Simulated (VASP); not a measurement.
# ZnCd3S4 (P1) in VASP: a series of runs

Runs on ZnCd3S4. Level: PBEsol. Tasks: single point.

All numbers are computed with VASP 6.6.1; they aren't measurements. Logs are shortened: lines on timing, memory, paths and dates and some standing lists are left out, and cuts for length are marked.

**1. The cell of the first run**

The typed cell holds 16 atoms: a = 8.199 Å, b = 8.199 Å, c = 8.199 Å, α = 60.00°, β = 60.00°, γ = 60.00°.

**2. Single point, PBEsol**

File INCAR:

```
PREC = Accurate ; ENCUT = 400
EDIFF = 1E-6 ; ISMEAR = -1
SIGMA = 0.0689 ; LREAL = False
LASPH = True ; NELM = 120
ALGO = Normal ; ISIF = 2
LWAVE = False ; LCHARG = False
GGA = PS ; NBANDS = 86
GGA_COMPAT = False
```

File KPOINTS:

```
Automatic mesh
0
Gamma
  2 2 2
  0.5 0.5 0.5
```

File POSCAR:

```
ZnCd3S4
1.0
   -5.7976900319      5.7976900319      0.0000000000
    0.0000000000      5.7976900319     -5.7976900319
   -5.7976900319      0.0000000000     -5.7976900319
Zn Cd S
2 6 8
Direct
    0.5016333202      0.4935997758      0.5005156336
    0.0168671487     -0.0263862847     -0.0096722142
   -0.0043449201      0.5095492315      0.0081633374
    0.5056823466     -0.0122221953      0.5141389905
    0.4862249421      0.0198291905     -0.0116221287
    0.0072983377      0.5110444821      0.4973605840
    0.4953776391      0.4945780102     -0.0060453387
    0.0083689365      0.0094545413      0.5045179173
    0.6306934279      0.1434036652      0.5854455794
    0.1219594349      0.6179618055      0.1312864254
    0.6147383666      0.6015382818      0.6161842872
    0.1165077809      0.1245763392      0.1129125559
    0.1211969761      0.6241988585      0.6391513654
    0.6325282103      0.1077650748      0.1273323506
    0.5874808728      0.6248015986      0.1580650216
    0.1420507125      0.1095939929      0.6254573770
```

Potentials or basis: VASP PAW PBE potentials, release 64 (Zn, Cd, S).

Launch:

```
cat potpaw_PBE.64/Zn/POTCAR potpaw_PBE.64/Cd/POTCAR potpaw_PBE.64/S/POTCAR > POTCAR
mpirun -np 1 vasp_std > vasp.out
```

OUTCAR:

```text
PREC = Accurate
   ENCUT = 400
   EDIFF = 1E-6
   ISMEAR = -1
   LREAL = False
   LASPH = True
   NELM = 120
   ISIF = 2
   GGA = PS

 ion  position               nearest neighbor table
   1  0.502  0.494  0.501-  11 2.25  15 2.30   9 2.36  13 2.55
   2  0.017  0.974  0.990-  10 2.39  16 2.45  12 2.51  14 2.58
   3  0.996  0.510  0.008-  10 2.40  13 2.47  12 2.59  15 2.74
   4  0.506  0.988  0.514-   9 2.38  16 2.44  14 2.59  11 2.61
   5  0.486  0.020  0.988-  12 2.48  14 2.51  15 2.66   9 2.70
   6  0.007  0.511  0.497-  10 2.46  13 2.47  11 2.66  16 2.69
[... 8 lines left out ...]
  15  0.587  0.625  0.158-   1 2.30   7 2.60   5 2.66   3 2.74
  16  0.142  0.110  0.625-   8 2.38   4 2.44   2 2.45   6 2.69

  LATTYP: Found a face centered cubic cell.
 ALAT       =    11.5953800638

  Lattice vectors:

 A1 = (  -5.7976900319,   5.7976900319,   0.0000000000)
 A2 = (   0.0000000000,   5.7976900319,  -5.7976900319)
 A3 = (  -5.7976900319,   0.0000000000,  -5.7976900319)

Analysis of symmetry for initial positions (statically):
=====================================================================
 Subroutine PRICEL returns:
 Original cell was already a primitive cell.

 Routine SETGRP: Setting up the symmetry group for a
 face centered cubic supercell.

 Subroutine GETGRP returns: Found  1 space group operations
 (whereof  1 operations were pure point group operations)
 out of a pool of 48 trial point group operations.

The static configuration has the point symmetry C_1 .

Analysis of symmetry for dynamics (positions and initial velocities):
=====================================================================
 Subroutine PRICEL returns:
 Original cell was already a primitive cell.

 Routine SETGRP: Setting up the symmetry group for a
 face centered cubic supercell.

 Subroutine GETGRP returns: Found  1 space group operations
 (whereof  1 operations were pure point group operations)
 out of a pool of 48 trial point group operations.

The dynamic configuration has the point symmetry C_1 .

 Subroutine INISYM returns: Found  1 space group operations
 (whereof  1 operations are pure point group operations),
 and found     1 'primitive' translations

----------------------------------------------------------------------------------------

                                     Primitive cell

  volume of cell :     389.7579

  direct lattice vectors                    reciprocal lattice vectors
[... 111 lines left out ...]
   NFREE  =      0    steps in history (QN), initial steepest desc. (CG)
   ISIF   =      2    stress and relaxation
   ISYM   =      2    0-nonsym 1-usesym 2-fastsym
   POTIM  = 0.5000    time-step for ionic-motion
   TEBEG  =    0.0;   TEEND  =   0.0 temperature during run
   PSTRESS=    0.0 pullay stress
   NELECT =     144.0000    total number of electrons
   NUPDOWN=      -1.0000    fix difference up-down
   EMIN   =  10.00;   EMAX   =-10.00  energy-range for DOS
   EFERMI =   0.00;   METHOD = LEGACY
   ISMEAR =    -1;   SIGMA  =   0.07  broadening in eV -4-tet -1-fermi 0-gaus
   EFERMI_NEDOS =   21; number of points for ismear=-14 and -15
   IALGO  =     38    algorithm
   IMIX   =      4    mixing-type and parameters
     AMIX     =   0.40;   BMIX     =  1.00
     AMIX_MAG =   1.60;   BMIX_MAG =  1.00
  volume/ion in A,a.u.               =      24.36       164.39
  Fermi-wavevector in a.u.,A,eV,Ry     =   1.174710  2.219880 18.775273  1.379944
  Thomas-Fermi vector in A             =   2.311103
   LORBIT       =      0    0 simple, 1 ext, 2 COOP (PROOUT), +10 PAW based schemes
   GGA     = PS    functional components
   LHFCALC =     F    Hartree Fock is set to
   AEXX    =    0.0000 exact exchange contribution
   IVDW    =     0    specifies the selected vdW correction
   LEPSILON=     F    determine dielectric tensor
   LRPA    =     F    only Hartree local field effects (RPA)
 non-spin polarized calculation
  energy-cutoff  :      400.00
  volume of cell :      389.76
 maximum number of plane-waves:      7099
 NGX is ok and might be reduce to    54
   NGX = 27   NGY = 27   NGZ = 27

 number of electron     143.9999999 magnetization

 Free energy of the ion-electron system (eV)
  ---------------------------------------------------
  ext. energy  EPLUGINS =         0.00000000
  ---------------------------------------------------
  free energy    TOTEN  =       -54.83427657 eV

  energy without entropy =      -54.83427570  energy(sigma->0) =      -54.83427613

 E-fermi :   2.0337     XC(G=0):  -9.3284

 val. band max:        1.0504457068   @ k =   0.2500   0.0000   0.0000
 cond. band min:       2.9911903284   @ k =   0.2500   0.0000   0.0000
 fundamental gap:      1.9407446216
 Fermi energy:         2.0336822759

 k-point     1 :       0.2500    0.2500    0.2500
  band No.  band energies     occupation
      1     -11.4382      2.00000
      2     -11.1264      2.00000
      3     -10.9696      2.00000
      4     -10.7617      2.00000
      5     -10.7313      2.00000
      6     -10.4985      2.00000
[... 1381 lines left out ...]
     83       6.4530      0.00000
     84       6.5826      0.00000
 [bands above 84 left out]

------------------------ aborting loop because EDIFF is reached ----------------------------------------

  FORCE on cell =-STRESS in cart. coord.  units (eV):
  Direction    XX          YY          ZZ          XY          YZ          ZX
  --------------------------------------------------------------------------------------
  -------------------------------------------------------------------------------------
  Total       -4.6666319     -5.0552061     -5.5571286     -2.9726680     -1.5511373      3.0528155
  in kB      -19.1831161    -20.7804275    -22.8436793    -12.2197413     -6.3762576     12.5492039
  external PRESSURE =     -20.9357410 kB  Pullay stress =       0.0000000 kB

 VOLUME and BASIS-vectors are now :
 -----------------------------------------------------------------------------
  energy-cutoff  :      400.00
  volume of cell :      389.76
      direct lattice vectors                 reciprocal lattice vectors
    -5.797690032  5.797690032  0.000000000    -0.086241244  0.086241244  0.086241244
     0.000000000  5.797690032 -5.797690032     0.086241244  0.086241244 -0.086241244
    -5.797690032  0.000000000 -5.797690032    -0.086241244 -0.086241244 -0.086241244

 POSITION                                       TOTAL-FORCE (eV/Angst)
 -----------------------------------------------------------------------------------
     -5.81015      5.77005     -5.76357         0.532842     -0.445130      0.054865
     -5.83940      5.74250    -11.38632         0.239156      0.128373     -0.641194
     -5.81983      8.72671     -3.00154         0.621627     -1.244618      0.189033
     -5.91261      8.65862     -8.70765         0.241554     -0.236119      1.122563
     -8.54929      2.93395     -5.84527        -0.205018      0.029797      0.422175
     -2.92586      3.00519     -5.84642        -0.195674     -0.754450     -0.180572
[... 8 lines left out ...]
     -4.32244      7.02844     -4.53882         0.194803      0.646582      0.631163
     -4.44977      1.45896     -4.26160        -0.262787     -0.176102     -1.486879
 -----------------------------------------------------------------------------------
    total drift:                               -0.003442     -0.000950      0.000250

  FREE ENERGIE OF THE ION-ELECTRON SYSTEM (eV)
  ---------------------------------------------------
  free  energy   TOTEN  =       -54.8342765692 eV

  energy  without entropy=      -54.8342757006  energy(sigma->0) =      -54.83427613
```

OSZICAR:

```text
N       E                     dE             d eps       ncg     rms          rms(c)
DAV:   1     0.107355606185E+04    0.10736E+04   -0.57266E+04  2752   0.136E+03
DAV:   2     0.630501483225E+02   -0.10105E+04   -0.96038E+03  2872   0.373E+02
DAV:   3    -0.542920447298E+02   -0.11734E+03   -0.11541E+03  3160   0.126E+02
DAV:   4    -0.587813955879E+02   -0.44894E+01   -0.44600E+01  3136   0.250E+01
DAV:   5    -0.588886675476E+02   -0.10727E+00   -0.10712E+00  3216   0.392E+00    0.207E+01
DAV:   6    -0.548277653091E+02    0.40609E+01   -0.87435E+00  3636   0.296E+01    0.158E+01
DAV:   7    -0.549323949228E+02   -0.10463E+00   -0.64912E+00  3160   0.921E+00    0.779E+00
DAV:   8    -0.548575262439E+02    0.74869E-01   -0.12506E+00  3150   0.657E+00    0.147E+00
DAV:   9    -0.548331862257E+02    0.24340E-01   -0.12345E-01  3288   0.265E+00    0.378E-01
DAV:  10    -0.548340429365E+02   -0.85671E-03   -0.23910E-02  3164   0.739E-01    0.251E-01
DAV:  11    -0.548340325207E+02    0.10416E-04   -0.30205E-03  3120   0.388E-01    0.170E-01
DAV:  12    -0.548342624358E+02   -0.22992E-03   -0.59034E-04  2978   0.157E-01    0.908E-02
DAV:  13    -0.548342721135E+02   -0.96777E-05   -0.93991E-05  3320   0.927E-02    0.338E-02
DAV:  14    -0.548342784910E+02   -0.63775E-05   -0.24623E-05  3082   0.295E-02    0.177E-02
DAV:  15    -0.548342768830E+02    0.16080E-05   -0.69011E-06  2968   0.183E-02    0.105E-02
DAV:  16    -0.548342765692E+02    0.31379E-06   -0.43701E-06  2312   0.117E-02
   1 F= -.54834277E+02 E0= -.54834276E+02  d E =-.868637E-06
```

Run time: 18 min. Hardware: 1 thread of Intel Xeon 8259CL, shared host; peak memory 0.56 GiB.

Results:

```yaml
Free_energy: -54.8343 eV
Pressure: -2.1 GPa
Largest_force: 1.520 eV/Å
Band_gap_on_the_k_mesh: 1.94 eV
```

Forces on the atoms (eV/Å):
```
Zn   0.533 -0.445  0.055
Zn   0.239  0.128 -0.641
Cd   0.622 -1.245  0.189
Cd   0.242 -0.236  1.123
Cd  -0.205  0.030  0.422
Cd  -0.196 -0.754 -0.181
Cd  -0.658  0.178  0.170
Cd   0.727 -0.454  0.842
S   -0.949  0.180 -1.062
S    0.261  0.820 -0.618
S   -0.583  0.657 -0.428
S    0.314 -0.546  0.063
S   -0.038  0.569  0.459
S   -0.240  0.646  0.462
S    0.195  0.647  0.631
S   -0.263 -0.176 -1.487
```

Caveat: the atoms stand as in a frame of molecular dynamics; the PAW data sets were made with another functional, which shifts forces and pressure a little; a shifted mesh leaves out Γ, where band edges can lie. A k mesh can miss the band edges.

**3. Single point, PBEsol**

File INCAR:

```
PREC     = Accurate       # precision mode
ENCUT    = 400            # plane-wave cutoff, eV
EDIFF    = 1E-6           # SCF threshold, eV
ISMEAR   = -1             # smearing method
SIGMA    = 0.0689         # smearing width, eV
LREAL    = F              # projectors in reciprocal space
LASPH    = T              # aspherical terms in the spheres
NELM     = 120            # most SCF steps
ALGO     = Normal         # electronic algorithm
ISIF     = 2              # what is computed and relaxed
LWAVE    = F              # write WAVECAR
LCHARG   = F              # write CHGCAR
GGA      = PS             # functional
NBANDS   = 86             # bands
GGA_COMPAT= F
```

KPOINTS is that of step 2.

File POSCAR:

```
ZnCd3S4
1.0
   -5.7976900319      5.7976900319      0.0000000000
    0.0000000000      5.7976900319     -5.7976900319
   -5.7976900319      0.0000000000     -5.7976900319
Zn Cd S
2 6 8
Direct
    0.4928754356      0.4895899892      0.4986094434
    0.0234955645     -0.0388461609     -0.0153343831
   -0.0200303913      0.5136518137      0.0193887564
    0.5157542890     -0.0306700598      0.5203618137
    0.4766439711      0.0354770605     -0.0241439262
    0.0094622168      0.5167225194      0.5024947840
    0.4980232617      0.4843874861     -0.0094129730
    0.0153246378      0.0153855241      0.5013930521
    0.6402142025      0.1442530552      0.5968089844
    0.1235741297      0.6270625853      0.1325761632
    0.6287077232      0.5965952786      0.6195833996
    0.0986441146      0.1240278449      0.1116884477
    0.1238250917      0.6311745678      0.6379643409
    0.6495001422      0.0963850252      0.1168436906
    0.5843678226      0.6348386133      0.1369977518
    0.1346889012      0.1235491197      0.6462950726
```

Potentials or basis: VASP PAW PBE potentials, release 64 (Zn, Cd, S).

Launch:

```
cat potpaw_PBE.64/Zn/POTCAR potpaw_PBE.64/Cd/POTCAR potpaw_PBE.64/S/POTCAR > POTCAR
mpirun -np 1 vasp_std > vasp.out
```

Run time: 17 min. Hardware: 1 thread of Intel Xeon 8259CL, shared host; peak memory 0.54 GiB.

The run converged. Its results:

```
Free energy            : -55.1057 eV
Pressure               : -2.9 GPa
Largest force          : 1.253 eV/Å
Band gap on the k mesh : 1.92 eV (least direct gap 1.93 eV)
```

Forces on the atoms (eV/Å):
```
Zn   0.445  0.348 -0.134
Zn   0.392  0.184 -1.176
Cd   0.453 -0.841  0.221
Cd   0.478  0.373  0.280
Cd  -0.387 -0.341  0.026
Cd  -0.044 -0.628 -0.017
Cd  -0.808  0.027  0.079
Cd   0.247  0.101  0.548
S    0.160 -0.420 -0.279
S    0.087 -0.069  0.246
S    0.274  0.085  0.199
S   -0.333  0.187 -0.253
S   -0.485  0.596  0.169
S   -0.097  0.064 -0.148
S   -0.505  0.225  0.035
S    0.122  0.109  0.204
```

Stress tensor (GPa, compression positive):
```
-2.95 -0.04  0.45
-0.04 -2.85 -0.27
 0.45 -0.27 -2.99
```

Levels at points of the mesh, in eV from the valence-band top:
| k point | band 68 | band 69 | band 70 | band 71 | band 72 | band 73 | band 74 | band 75 | band 76 | band 77 |
| --- | --- | --- | --- | --- | --- | --- | --- | --- | --- | --- |
| (0.25, 0.25, 0.25) | -0.70 | -0.50 | -0.43 | -0.05 | -0.03 | 1.94 | 2.91 | 3.33 | 3.39 | 3.46 |

Caveat: the atoms stand as in a frame of molecular dynamics; the PAW data sets were made with another functional, which shifts forces and pressure a little; a shifted mesh leaves out Γ, where band edges can lie. A k mesh can miss the band edges.
